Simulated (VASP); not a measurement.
# Cu3Sb (Fm-3m) in VASP: notebook

Cu3Sb is run at these levels: PBEsol; tasks: single point.

Program: VASP 6.6.1. These are calculated values, not measurements. Logs are shortened: lines on timing, memory, paths and dates and some standing lists are left out, and cuts for length are marked.

### Step 1. The cell of the first run

It takes space group Fm-3m (No. 225, cubic). Conventional cell: a = 6.226 Å, b = 6.226 Å, c = 6.226 Å, α = 90.00°, β = 90.00°, γ = 90.00°. Cu (site symmetry m-3m) has 8 Cu at 2.70 Å and 6 Sb at 3.11 Å within 3.6 Å. Cu (site symmetry -43m) has 10 Cu at 2.70 to 3.11 Å and 4 Sb at 2.70 Å within 3.6 Å. Sb (site symmetry m-3m) has 14 Cu at 2.70 to 3.11 Å within 3.6 Å.

### Step 2. Single point, PBEsol

Contents of INCAR:

```
SYSTEM = Cu3Sb
PREC = Accurate
ENCUT = 600
EDIFF = 1E-6
ISMEAR = -1
SIGMA = 0.1
LREAL = .FALSE.
LASPH = .TRUE.
NELM = 120
ALGO = Normal
ISIF = 2
LWAVE = .FALSE.
LCHARG = .FALSE.
GGA = PS
NBANDS = 27
GGA_COMPAT = .FALSE.
```

Contents of KPOINTS:

```
Automatic mesh
0
G
  5 5 5
  0 0 0
```

Contents of POSCAR:

```
Cu3Sb
1.0
    0.0000000000      3.1129500000      3.1129500000
    3.1129500000      0.0000000000      3.1129500000
    3.1129500000      3.1129500000      0.0000000000
Cu Sb
3 1
Direct
    0.5000000000      0.5000000000      0.5000000000
    0.2500000000      0.2500000000      0.2500000000
    0.7500000000      0.7500000000      0.7500000000
    0.0000000000      0.0000000000      0.0000000000
```

Potentials or basis: VASP PAW PBE potentials, release 64 (Cu, Sb).

On the command line:

```
> cat potpaw_PBE.64/Cu/POTCAR potpaw_PBE.64/Sb/POTCAR > POTCAR
> mpirun -np 1 vasp_std > vasp.out
```

OUTCAR:

```text
SYSTEM = Cu3Sb
   PREC = Accurate
   ENCUT = 600
   EDIFF = 1E-6
   ISMEAR = -1
   LREAL = .FALSE.
   LASPH = .TRUE.
   NELM = 120
   ISIF = 2
   GGA = PS

 ion  position               nearest neighbor table
   1  0.500  0.500  0.500-   2 2.70   3 2.70   2 2.70   2 2.70   2 2.70   3 2.70   3 2.70   3 2.70
                             4 3.11   4 3.11   4 3.11   4 3.11   4 3.11   4 3.11
   2  0.250  0.250  0.250-   1 2.70   4 2.70   4 2.70   4 2.70   4 2.70   1 2.70   1 2.70   1 2.70

   3  0.750  0.750  0.750-   1 2.70   4 2.70   1 2.70   1 2.70   1 2.70   4 2.70   4 2.70   4 2.70

   4  0.000  0.000  0.000-   2 2.70   3 2.70   3 2.70   3 2.70   3 2.70   2 2.70   2 2.70   2 2.70
                             1 3.11   1 3.11   1 3.11   1 3.11   1 3.11   1 3.11

  LATTYP: Found a face centered cubic cell.
 ALAT       =     6.2259000000

  Lattice vectors:

 A1 = (   0.0000000000,   3.1129500000,   3.1129500000)
 A2 = (   3.1129500000,   0.0000000000,   3.1129500000)
 A3 = (   3.1129500000,   3.1129500000,   0.0000000000)

Analysis of symmetry for initial positions (statically):
=====================================================================
 Subroutine PRICEL returns:
 Original cell was already a primitive cell.

 Routine SETGRP: Setting up the symmetry group for a
 face centered cubic supercell.

 Subroutine GETGRP returns: Found 48 space group operations
 (whereof 48 operations were pure point group operations)
 out of a pool of 48 trial point group operations.

The static configuration has the point symmetry O_h .

Analysis of symmetry for dynamics (positions and initial velocities):
=====================================================================
 Subroutine PRICEL returns:
 Original cell was already a primitive cell.

 Routine SETGRP: Setting up the symmetry group for a
 face centered cubic supercell.

 Subroutine GETGRP returns: Found 48 space group operations
 (whereof 48 operations were pure point group operations)
 out of a pool of 48 trial point group operations.

The dynamic configuration has the point symmetry O_h .

 Subroutine INISYM returns: Found 48 space group operations
 (whereof 48 operations are pure point group operations),
 and found     1 'primitive' translations

----------------------------------------------------------------------------------------

                                     Primitive cell

  volume of cell :      60.3318

  direct lattice vectors                    reciprocal lattice vectors
     0.000000000  3.112950000  3.112950000    -0.160619348  0.160619348  0.160619348
     3.112950000  0.000000000  3.112950000     0.160619348 -0.160619348  0.160619348
     3.112950000  3.112950000  0.000000000     0.160619348  0.160619348 -0.160619348

  length of vectors
     4.402376109  4.402376109  4.402376109     0.278200872  0.278200872  0.278200872

  position of ions in fractional coordinates (direct lattice)
     0.500000000  0.500000000  0.500000000
     0.250000000  0.250000000  0.250000000
     0.750000000  0.750000000  0.750000000
     0.000000000  0.000000000  0.000000000

  ion indices of the primitive-cell ions
   primitive index   ion index
                 1           1
                 2           2
                 3           3
                 4           4

----------------------------------------------------------------------------------------

 KPOINTS: Automatic mesh

Automatic generation of k-mesh.
 Grid dimensions read from file:
 generate k-points for:    5    5    5

 Generating k-lattice:

  Cartesian coordinates                     Fractional coordinates (reciprocal lattice)
    -0.032123870  0.032123870  0.032123870     0.200000000  0.000000000  0.000000000
     0.032123870 -0.032123870  0.032123870     0.000000000  0.200000000  0.000000000
     0.032123870  0.032123870 -0.032123870     0.000000000  0.000000000  0.200000000

  Length of vectors
     0.055640174  0.055640174  0.055640174

  Shift w.r.t. Gamma in fractional coordinates (k-lattice)
     0.000000000  0.000000000  0.000000000

 Subroutine IBZKPT returns following result:
 ===========================================

 Found     10 irreducible k-points:

 Following reciprocal coordinates:
            Coordinates               Weight
  0.000000  0.000000  0.000000      1.000000
  0.200000  0.000000  0.000000      8.000000
  0.400000  0.000000  0.000000      8.000000
  0.200000  0.200000  0.000000      6.000000
  0.400000  0.200000  0.000000     24.000000
 -0.400000  0.200000  0.000000     24.000000
 -0.200000  0.200000  0.000000     12.000000
  0.400000  0.400000  0.000000      6.000000
 -0.400000  0.400000  0.000000     12.000000
 -0.400000  0.400000  0.200000     24.000000
   k-points           NKPTS =     10   k-points in BZ     NKDIM =     10   number of bands    NBANDS=     27
   number of dos      NEDOS =    301   number of ions     NIONS =      4
   total plane-waves  NPLWV =  46656
   dimension x,y,z NGX =    36 NGY =   36 NGZ =   36
   dimension x,y,z NGXF=    72 NGYF=   72 NGZF=   72
   ions per type =               3   1
   NGX,Y,Z   is equivalent  to a cutoff of  13.59, 13.59, 13.59 a.u.
   NGXF,Y,Z  is equivalent  to a cutoff of  27.19, 27.19, 27.19 a.u.
 SYSTEM =  Cu3Sb
   PREC   = accura    normal or accurate (medium, high low for compatibility)
   ISTART =      0    job   : 0-new  1-cont  2-samecut
   ICHARG =      2    charge: 1-file 2-atom 10-const
   ISPIN  =      1    spin polarized calculation?
   LNONCOLLINEAR =      F non collinear calculations
   LSORBIT =      F    spin-orbit coupling
   LASPH  =      T    aspherical Exc in radial PAW
   ENCUT  =  600.0 eV  44.10 Ry    6.64 a.u.   8.79  8.79  8.79*2*pi/ulx,y,z
   NELM   =    120;   NELMIN=  2; NELMDL= -5     # of ELM steps
   EDIFF  = 0.1E-05   stopping-criterion for ELM
   LREAL  =      F    real-space projection
   EDIFFG = 0.1E-04   stopping-criterion for IOM
   NSW    =      0    number of steps for IOM
   IBRION =     -1    ionic relax: 0-MD 1-quasi-New 2-CG
   NFREE  =      0    steps in history (QN), initial steepest desc. (CG)
   ISIF   =      2    stress and relaxation
   ISYM   =      2    0-nonsym 1-usesym 2-fastsym
   POTIM  = 0.5000    time-step for ionic-motion
   TEBEG  =    0.0;   TEEND  =   0.0 temperature during run
   PSTRESS=    0.0 pullay stress
   NELECT =      38.0000    total number of electrons
   NUPDOWN=      -1.0000    fix difference up-down
   EMIN   =  10.00;   EMAX   =-10.00  energy-range for DOS
   EFERMI =   0.00;   METHOD = LEGACY
   ISMEAR =    -1;   SIGMA  =   0.10  broadening in eV -4-tet -1-fermi 0-gaus
   EFERMI_NEDOS =   21; number of points for ismear=-14 and -15
   IALGO  =     38    algorithm
   IMIX   =      4    mixing-type and parameters
     AMIX     =   0.40;   BMIX     =  1.00
     AMIX_MAG =   1.60;   BMIX_MAG =  1.00
  volume/ion in A,a.u.               =      15.08       101.78
  Fermi-wavevector in a.u.,A,eV,Ry     =   1.403311  2.651873 26.793700  1.969281
  Thomas-Fermi vector in A             =   2.525985
   LORBIT       =      0    0 simple, 1 ext, 2 COOP (PROOUT), +10 PAW based schemes
   GGA     = PS    functional components
   LHFCALC =     F    Hartree Fock is set to
   AEXX    =    0.0000 exact exchange contribution
   IVDW    =     0    specifies the selected vdW correction
   LEPSILON=     F    determine dielectric tensor
   LRPA    =     F    only Hartree local field effects (RPA)
 non-spin polarized calculation
  energy-cutoff  :      600.00
  volume of cell :       60.33
 maximum number of plane-waves:      2020
   NGX = 17   NGY = 17   NGZ = 17

 number of electron      37.9999971 magnetization

 Free energy of the ion-electron system (eV)
  ---------------------------------------------------
  ext. energy  EPLUGINS =         0.00000000
  ---------------------------------------------------
  free energy    TOTEN  =       -16.68338967 eV

  energy without entropy =      -16.60772154  energy(sigma->0) =      -16.64555561

 E-fermi :   8.8934     XC(G=0): -11.9978

 val. band max:        8.7685617097   @ k =  -0.4000   0.4000   0.0000
 cond. band min:       8.9099812891   @ k =   0.4000   0.0000   0.0000
 fundamental gap:      0.1414195793
 Fermi energy:         8.8933847885

 k-point     1 :       0.0000    0.0000    0.0000
  band No.  band energies     occupation
      1      -3.6831      2.00000
      2       3.8768      2.00000
      3       3.8768      2.00000
      4       3.8768      2.00000
      5       4.4357      2.00000
      6       4.4357      2.00000
[... 19 lines left out ...]
     26      13.4721      0.00000
     27      13.4721      0.00000

 k-point     2 :       0.2000    0.0000    0.0000
  band No.  band energies     occupation
      1      -3.2899      2.00000
      2       3.1260      2.00000
      3       3.8650      2.00000
      4       3.8650      2.00000
      5       4.5978      2.00000
      6       4.5978      2.00000
[... 19 lines left out ...]
     26      13.6683      0.00000
     27      15.9859      0.00000

 k-point     3 :       0.4000    0.0000    0.0000
  band No.  band energies     occupation
      1      -2.3627      2.00000
      2       1.4574      2.00000
      3       3.8829      2.00000
      4       3.8829      2.00000
      5       4.7802      2.00000
      6       4.8417      2.00000
[... 19 lines left out ...]
     26      16.0339      0.00000
     27      19.1772      0.00000

 k-point     4 :       0.2000    0.2000    0.0000
  band No.  band energies     occupation
      1      -3.1611      2.00000
      2       2.9619      2.00000
      3       4.0170      2.00000
      4       4.0170      2.00000
      5       4.5673      2.00000
      6       4.5695      2.00000
[... 19 lines left out ...]
     26      15.5938      0.00000
     27      15.5938      0.00000
[... 96 lines left out ...]
      4       4.2337      2.00000
      5       4.3730      2.00000
      6       4.3730      2.00000
[... 19 lines left out ...]
     26      19.2237      0.00000
     27      19.2241      0.00000

 k-point     9 :      -0.4000    0.4000    0.0000
  band No.  band energies     occupation
      1      -1.6346      2.00000
      2       1.8581      2.00000
      3       2.8819      2.00000
      4       4.0786      2.00000
      5       4.2661      2.00000
      6       4.8508      2.00000
[... 19 lines left out ...]
     26      18.3475      0.00000
     27      19.9756      0.00000

 k-point    10 :      -0.4000    0.4000    0.2000
  band No.  band energies     occupation
      1      -1.7804      2.00000
      2       2.0080      2.00000
      3       2.9068      2.00000
      4       3.6972      2.00000
      5       4.4114      2.00000
      6       4.8961      2.00000
[... 19 lines left out ...]
     26      17.8856      0.00000
     27      19.0442      0.00000

------------------------ aborting loop because EDIFF is reached ----------------------------------------

  FORCE on cell =-STRESS in cart. coord.  units (eV):
  Direction    XX          YY          ZZ          XY          YZ          ZX
  --------------------------------------------------------------------------------------
  -------------------------------------------------------------------------------------
  Total       -1.4749729     -1.4749729     -1.4749729      0.0000000      0.0000000      0.0000000
  in kB      -39.1695145    -39.1695145    -39.1695145      0.0000000      0.0000000      0.0000000
  external PRESSURE =     -39.1695145 kB  Pullay stress =       0.0000000 kB

 VOLUME and BASIS-vectors are now :
 -----------------------------------------------------------------------------
  energy-cutoff  :      600.00
  volume of cell :       60.33
      direct lattice vectors                 reciprocal lattice vectors
     0.000000000  3.112950000  3.112950000    -0.160619348  0.160619348  0.160619348
     3.112950000  0.000000000  3.112950000     0.160619348 -0.160619348  0.160619348
     3.112950000  3.112950000  0.000000000     0.160619348  0.160619348 -0.160619348

 POSITION                                       TOTAL-FORCE (eV/Angst)
 -----------------------------------------------------------------------------------
      3.11295      3.11295      3.11295         0.000000      0.000000      0.000000
      1.55648      1.55648      1.55648        -0.000000     -0.000000     -0.000000
      4.66943      4.66943      4.66943         0.000000      0.000000      0.000000
      0.00000      0.00000      0.00000         0.000000      0.000000      0.000000
 -----------------------------------------------------------------------------------
    total drift:                                0.000000      0.000000      0.000000

  FREE ENERGIE OF THE ION-ELECTRON SYSTEM (eV)
  ---------------------------------------------------
  free  energy   TOTEN  =       -16.6833896702 eV

  energy  without entropy=      -16.6077215443  energy(sigma->0) =      -16.64555561
```

It took 24 s on 1 thread of Intel Xeon 8481C, shared host; peak memory 0.2 GiB.

Results:

| Item | Value |
| --- | --- |
| Free energy | -16.6834 eV |
| Pressure | -3.9 GPa |
| Band gap on the k mesh | zero (bands 19 and 20 overlap by 1.10 eV) |

Caveat: the cell stands under tension; the PAW data sets were made with another functional, which shifts forces and pressure a little; spin-orbit coupling is left out, which moves the levels of the heavy elements.

### Step 3. Single point, PBEsol

Contents of INCAR:

```
  ALGO = Normal
  EDIFF = 1E-6
  ENCUT = 600
  GGA = PS
  GGA_COMPAT = F
  ISIF = 2
  ISMEAR = -1
  LASPH = T
  LCHARG = F
  LREAL = F
  LWAVE = F
  NBANDS = 27
  NELM = 120
  PREC = Accurate
  SIGMA = 0.1
```

Contents of KPOINTS:

```
k-points
0
Gamma
  4 4 4
```

POSCAR is that of step 2.

Potentials or basis: VASP PAW PBE potentials, release 64 (Cu, Sb).

On the command line:

```
> cat potpaw_PBE.64/Cu/POTCAR potpaw_PBE.64/Sb/POTCAR > POTCAR
> mpirun -np 1 vasp_std > vasp.out
```

OUTCAR:

```text
EDIFF = 1E-6
   ENCUT = 600
   GGA = PS
   ISIF = 2
   ISMEAR = -1
   LASPH = T
   LREAL = F
   NELM = 120
   PREC = Accurate

 ion  position               nearest neighbor table
   1  0.500  0.500  0.500-   2 2.70   3 2.70   2 2.70   2 2.70   2 2.70   3 2.70   3 2.70   3 2.70
                             4 3.11   4 3.11   4 3.11   4 3.11   4 3.11   4 3.11
   2  0.250  0.250  0.250-   1 2.70   4 2.70   4 2.70   4 2.70   4 2.70   1 2.70   1 2.70   1 2.70

   3  0.750  0.750  0.750-   1 2.70   4 2.70   1 2.70   1 2.70   1 2.70   4 2.70   4 2.70   4 2.70

   4  0.000  0.000  0.000-   2 2.70   3 2.70   3 2.70   3 2.70   3 2.70   2 2.70   2 2.70   2 2.70
                             1 3.11   1 3.11   1 3.11   1 3.11   1 3.11   1 3.11

  LATTYP: Found a face centered cubic cell.
 ALAT       =     6.2259000000

  Lattice vectors:

 A1 = (   0.0000000000,   3.1129500000,   3.1129500000)
 A2 = (   3.1129500000,   0.0000000000,   3.1129500000)
 A3 = (   3.1129500000,   3.1129500000,   0.0000000000)

Analysis of symmetry for initial positions (statically):
=====================================================================
 Subroutine PRICEL returns:
[... 156 lines left out ...]

 E-fermi :   8.8733     XC(G=0): -12.0005

 val. band max:        8.8701608855   @ k =   0.2500   0.0000   0.0000
 cond. band min:       8.8776396261   @ k =   0.5000   0.0000   0.0000
 fundamental gap:      0.0074787407
 Fermi energy:         8.8733070376

 k-point     1 :       0.0000    0.0000    0.0000
  band No.  band energies     occupation
      1      -3.6808      2.00000
      2       3.8451      2.00000
      3       3.8451      2.00000
      4       3.8451      2.00000
      5       4.3954      2.00000
      6       4.3954      2.00000
[... 229 lines left out ...]
     26      18.2142      0.00000
     27      19.3774      0.00000

------------------------ aborting loop because EDIFF is reached ----------------------------------------

  FORCE on cell =-STRESS in cart. coord.  units (eV):
  Direction    XX          YY          ZZ          XY          YZ          ZX
  --------------------------------------------------------------------------------------
  -------------------------------------------------------------------------------------
  Total       -1.2471897     -1.2471897     -1.2471897      0.0000000      0.0000000      0.0000000
  in kB      -33.1204837    -33.1204837    -33.1204837      0.0000000      0.0000000      0.0000000
  external PRESSURE =     -33.1204837 kB  Pullay stress =       0.0000000 kB

 VOLUME and BASIS-vectors are now :
 -----------------------------------------------------------------------------
  energy-cutoff  :      600.00
  volume of cell :       60.33
      direct lattice vectors                 reciprocal lattice vectors
     0.000000000  3.112950000  3.112950000    -0.160619348  0.160619348  0.160619348
     3.112950000  0.000000000  3.112950000     0.160619348 -0.160619348  0.160619348
     3.112950000  3.112950000  0.000000000     0.160619348  0.160619348 -0.160619348

 POSITION                                       TOTAL-FORCE (eV/Angst)
 -----------------------------------------------------------------------------------
      3.11295      3.11295      3.11295        -0.000000     -0.000000     -0.000000
      1.55648      1.55648      1.55648         0.000000      0.000000      0.000000
      4.66943      4.66943      4.66943        -0.000000     -0.000000     -0.000000
      0.00000      0.00000      0.00000        -0.000000     -0.000000     -0.000000
 -----------------------------------------------------------------------------------
    total drift:                                0.000000      0.000000      0.000000

  FREE ENERGIE OF THE ION-ELECTRON SYSTEM (eV)
  ---------------------------------------------------
  free  energy   TOTEN  =       -16.5304153001 eV

  energy  without entropy=      -16.4129854265  energy(sigma->0) =      -16.47170036
```

OSZICAR:

```text
N       E                     dE             d eps       ncg     rms          rms(c)
DAV:   1     0.283516321427E+03    0.28352E+03   -0.17982E+04   440   0.224E+03
DAV:   2     0.203663743092E+01   -0.28148E+03   -0.27178E+03   432   0.371E+02
DAV:   3    -0.191250190517E+02   -0.21162E+02   -0.20475E+02   508   0.140E+02
DAV:   4    -0.196431248835E+02   -0.51811E+00   -0.51585E+00   642   0.245E+01
DAV:   5    -0.196505456231E+02   -0.74207E-02   -0.74196E-02   660   0.243E+00    0.149E+01
DAV:   6    -0.192009276263E+02    0.44962E+00   -0.42376E+01   467   0.144E+02    0.106E+01
DAV:   7    -0.165396077249E+02    0.26613E+01   -0.94119E+00   526   0.783E+01    0.264E+00
DAV:   8    -0.165489138964E+02   -0.93062E-02   -0.75315E-01   551   0.184E+01    0.148E+00
DAV:   9    -0.165637509144E+02   -0.14837E-01   -0.20475E-01   532   0.140E+01    0.134E+00
DAV:  10    -0.165312354680E+02    0.32515E-01   -0.69682E-02   539   0.786E+00    0.446E-01
DAV:  11    -0.165313611004E+02   -0.12563E-03   -0.45324E-03   519   0.673E-01    0.387E-01
DAV:  12    -0.165320500222E+02   -0.68892E-03   -0.45275E-04   521   0.561E-01    0.350E-01
DAV:  13    -0.165305353908E+02    0.15146E-02   -0.22225E-03   529   0.115E+00    0.155E-01
DAV:  14    -0.165304568796E+02    0.78511E-04   -0.29917E-04   620   0.212E-01    0.994E-02
DAV:  15    -0.165304556107E+02    0.12689E-05   -0.74429E-06   493   0.240E-02    0.916E-02
DAV:  16    -0.165304380103E+02    0.17600E-04   -0.85524E-06   432   0.631E-02    0.670E-02
DAV:  17    -0.165304157632E+02    0.22247E-04   -0.45988E-05   529   0.142E-01    0.108E-02
DAV:  18    -0.165304153001E+02    0.46311E-06   -0.81320E-06   561   0.405E-02
   1 F= -.16530415E+02 E0= -.16471700E+02  d E =-.117430E+00
```

It took 43 s on 1 thread of Intel Xeon 8481C, shared host; peak memory 0.2 GiB.

What came out:

- Free energy: -16.5304 eV
- Pressure: -3.3 GPa
- Band gap on the k mesh: zero (bands 19 and 20 overlap by 1.19 eV)

Levels at points of the mesh, in eV from the Fermi level:
```tsv
k point	band 15	band 16	band 17	band 18	band 19	band 20	band 21	band 22	band 23	band 24
(0.00, 0.00, 0.00)	-2.76	-2.76	-0.90	0.60	0.60	0.60	2.62	2.62	2.62	3.43
(0.50, 0.00, 0.00)	-2.78	-2.78	-2.67	-0.27	0.00	0.00	1.64	1.64	2.86	7.41
(0.50, 0.50, 0.00)	-2.96	-2.81	-2.80	-2.69	-2.69	-0.60	0.55	7.69	7.69	8.17
```

Caveat: the k points lie up to 0.44 Å⁻¹ apart, too coarse for converged energies and pressures of a metal; the PAW data sets were made with another functional, which shifts forces and pressure a little; spin-orbit coupling is left out, which moves the levels of the heavy elements.

The gap in the log of VASP goes by the Fermi energy; the results here count the filled bands.